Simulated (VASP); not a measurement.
# Ti3AlC2: the relaxed cell at several levels, part 4 of 4

How close do the usual functionals, with and without dispersion, come to the cell of Ti3AlC2? The start is a computed cell from the Materials Project.

VASP 6.6.1, plane waves and PAW; the level of theory is named at each step.

So far. Step 6 (Relaxation with optB86b-vdW): It ends at 12.61 Å³/atom, -0.6 % from the start, with -0.01 GPa left. The conventional cell has a = 3.068 and c = 18.553 Å. Step 7 (Relaxation with BLYP + D3(BJ)): It ends at 12.15 Å³/atom, -4.2 % from the start, with 0.03 GPa left. The conventional cell has a = 3.039 and c = 18.225 Å.

## 8. Relaxation with rev-vdW-DF2

This step: rev-vdW-DF2; plane waves and PAW (Ti_sv, Al, C) (VASP 6.6.1).

rev-vdW-DF2 revises the exchange of vdW-DF2 for solids.

INCAR

```
SYSTEM = Ti3AlC2
PREC = Accurate
ENCUT = 560
EDIFF = 1E-06
NELM = 100
ISMEAR = -1
SIGMA = 0.05
LREAL = .FALSE.
ALGO = Normal
GGA = MK
AGGAC = 0
LUSE_VDW = .TRUE.
PARAM1 = 0.1234
PARAM2 = 0.711357
ZAB_VDW = -1.8867
LASPH = .TRUE.
NBANDS = 59
LORBIT = 11
LWAVE = .FALSE.
LCHARG = .FALSE.
KPAR = 8
IBRION = 2
NSW = 60
ISIF = 3
EDIFFG = -0.01
```

POSCAR

```
Ti3AlC2
1.0
    3.0715882124      0.0000000000      0.0000000000
   -1.5357941062      2.6600734219      0.0000000000
    0.0000000000      0.0000000000     18.6239832300
Ti Al C
6 2 4
Direct
    0.6666666700      0.3333333300      0.3726033900
    0.3333333300      0.6666666700      0.8726033900
    0.3333333300      0.6666666700      0.6273966100
    0.6666666700      0.3333333300      0.1273966100
    0.0000000000      0.0000000000      0.5000000000
    0.0000000000      0.0000000000      0.0000000000
    0.0000000000      0.0000000000      0.7500000000
    0.0000000000      0.0000000000      0.2500000000
    0.3333333300      0.6666666700      0.4305387800
    0.6666666700      0.3333333300      0.9305387800
    0.3333333300      0.6666666700      0.0694612200
    0.6666666700      0.3333333300      0.5694612200
```

KPOINTS

```
Automatic mesh
0
Gamma
8 8 2
0 0 0
```

The projector-augmented-wave data sets are Ti_sv, Al and C (PBE family, release 64).

Started as:

```bash
$ mpirun -np 8 vasp_std
```

What it wrote:

```text
[... set-up lines as in an earlier step ...]
 entering main loop
       N       E                     dE             d eps       ncg     rms          rms(c)
DAV:   1     0.135611686439E+04    0.13561E+04   -0.46749E+04  2360   0.196E+03
DAV:   2     0.118247919845E+03   -0.12379E+04   -0.12013E+04  2360   0.602E+02
DAV:   3    -0.845369829310E+02   -0.20278E+03   -0.19547E+03  3474   0.203E+02
DAV:   4    -0.106313020195E+03   -0.21776E+02   -0.21643E+02  3344   0.637E+01
[...]
DAV:  15    -0.803020409691E+02    0.49059E-05   -0.88304E-05  3280   0.421E-02    0.109E-02
DAV:  16    -0.803020392365E+02    0.17326E-05   -0.18719E-05  2864   0.257E-02    0.226E-03
DAV:  17    -0.803020393693E+02   -0.13276E-06   -0.10774E-06  1632   0.947E-03
   1 F= -.80302039E+02 E0= -.80286959E+02  d E =-.803020E+02
[...]
2 F= -.80301647E+02 E0= -.80286829E+02  d E =0.392420E-03
[...]
3 F= -.80305046E+02 E0= -.80290094E+02  d E =-.300626E-02
[...]
4 F= -.80305383E+02 E0= -.80290527E+02  d E =-.337189E-03
[...]
5 F= -.80305383E+02 E0= -.80290531E+02  d E =-.337856E-03
[...]
6 F= -.80305418E+02 E0= -.80290581E+02  d E =-.349722E-04
 trial-energy change:   -0.000035  1 .order   -0.000036   -0.000045   -0.000028
 step:   2.3282(harm=  2.3282)  dis= 0.00126  next Energy=   -80.305442 (dE=-0.582E-04)
 reached required accuracy - stopping structural energy minimisation
```

Wall time 11 min (8 MPI ranks of AMD EPYC 7R43, shared host); peak memory 6.3 GiB; 88 min of CPU time.

Parts of OUTCAR (step 8):

```text
  Total       -0.0082024     -0.0082024     -0.0042787      0.0000000      0.0000000      0.0000000
  in kB       -0.0868463     -0.0868463     -0.0453025      0.0000000      0.0000000      0.0000000
  external PRESSURE =      -0.0729984 kB  Pullay stress =       0.0000000 kB

 POSITION                                       TOTAL-FORCE (eV/Angst)
 -----------------------------------------------------------------------------------
      1.53451      0.88595      6.91093        -0.000000      0.000000     -0.006543
     -0.00000      1.77191     16.18647         0.000000     -0.000000     -0.006543
     -0.00000      1.77191     11.64015         0.000000     -0.000000      0.006543
      1.53451      0.88595      2.36461        -0.000000      0.000000      0.006543
     -1.53451      2.65786      9.27554        -0.000000      0.000000      0.000000
     -1.53451      2.65786     18.55108        -0.000000      0.000000      0.000000
      1.53451      2.65786     13.91331        -0.000000      0.000000      0.000000
      1.53451      2.65786      4.63777        -0.000000      0.000000      0.000000
     -0.00000      1.77191      7.98810        -0.000000     -0.000000     -0.007349
      1.53451      0.88595     17.26364        -0.000000      0.000000     -0.007349
     -0.00000      1.77191      1.28744         0.000000      0.000000      0.007349
      1.53451      0.88595     10.56298        -0.000000      0.000000      0.007349
 -----------------------------------------------------------------------------------
    total drift:                               -0.000000      0.000000      0.000000

  FREE ENERGIE OF THE ION-ELECTRON SYSTEM (eV)
  ---------------------------------------------------
  free  energy   TOTEN  =       -80.3054184614 eV

  energy  without entropy=      -80.2757441874  energy(sigma->0) =      -80.29058132

[... 2 parts as in an earlier step ...]

[... 2 further parts left out ...]
[key lines of the parts left out:]
E-fermi :   8.3381
```

It ends at 12.61 Å³/atom, -0.6 % from the start, with -0.01 GPa left. The conventional cell has a = 3.069 and c = 18.551 Å.

## 9. The cells as a table

This step: relaxed cells at several levels; plane waves and PAW (VASP 6.6.1).

Derived from the runs above.

Lengths are those of the conventional cell; cost is the wall time of each run, as given at its step, times its ranks, without the set-up around it. Results by level, by row:

```
         level  volume (Å³/atom)  change from the start (%)  a (Å)  c (Å)  cost (core minutes)
           LDA             12.16                       -4.1  3.031  18.34                 60.4
        PBEsol             12.42                       -2.1  3.051  18.48                 45.7
        r2SCAN             12.68                          0  3.072  18.61                  112
r2SCAN + rVV10             12.61                       -0.5  3.067  18.58                  216
   optB86b-vdW             12.61                       -0.6  3.068  18.55                 88.1
 BLYP + D3(BJ)             12.15                       -4.2  3.039  18.23                 76.1
   rev-vdW-DF2             12.61                       -0.6  3.069  18.55                 88.9
```

## 10. Outcome

| Property | Result |
| --- | --- |
| volume, LDA | 12.16 Å³/atom |
| volume, PBEsol | 12.42 Å³/atom |
| volume, r2SCAN | 12.68 Å³/atom |
| volume, r2SCAN + rVV10 | 12.61 Å³/atom |
| volume, optB86b-vdW | 12.61 Å³/atom |
| volume, BLYP + D3(BJ) | 12.15 Å³/atom |
| volume, rev-vdW-DF2 | 12.61 Å³/atom |

What this shows: For Ti3AlC2 the levels give volumes between 12.15 Å³/atom (BLYP + D3(BJ)) and 12.68 Å³/atom (r2SCAN), a spread of 4.3 %, while the cost of the finished runs spans a factor of 4.7. Only c has a measured value here, so the levels are not ranked on the whole cell. The costs hold the number of ionic steps as well as the price of the functional. Adding rVV10 to r2SCAN changes the volume by -0.5 % (a by -0.2 % and c by -0.2 %). Pairwise corrections of the D and TS kind ignore the screening in a metal, so they may overbind here. Within 0.02 Å all end in space group P6_3/mmc; the runs can't lower the symmetry of the start. Each is a single relaxation on the plane waves of the start cell, so larger changes of volume carry a basis-set error that was not tested here.

Comparison with the measured values:

| quantity | measured | LDA | PBEsol | r2SCAN | r2SCAN + rVV10 | optB86b-vdW | BLYP + D3(BJ) | rev-vdW-DF2 |
| --- | --- | --- | --- | --- | --- | --- | --- | --- |
| lattice constant c (Å) | 18.560 | 18.340 (-1.2 %) | 18.482 (-0.4 %) | 18.614 (+0.3 %) | 18.579 (+0.1 %) | 18.553 (-0.0 %) | 18.225 (-1.8 %) | 18.551 (-0.0 %) |

Measured values from pmc:8385058 (2021).

**Verdict.** For the lattice constant c, of the levels listed nearest comes optB86b-vdW (-0.0 %, good agreement) and farthest BLYP + D3(BJ) (-1.8 %, fair agreement). The grades are ours: good and fair within 0.8 and 2 % for the lattice constant c. Zero-point motion and thermal expansion are not in the computed lattice constants.

[Lines on the potential files, build, host, timing and source positions are cut from VASP's logs without a mark.]

[Logs are printed without paths, hosts, clocks, repeated set-up lines and the standing remarks that a program may print on its own settings, such as how far it seeks lower states.]

[Hosts, paths, dates, database ids (printed as entryN), source tags and the programs' standing remarks are cut or masked in the printed files.]

[A measured line is paired with the nearest computed mode of its activity, which favours agreement.]

[In band tables of VASP the shares of atoms and orbitals are scaled to a sum of 1 inside the atoms' spheres.]
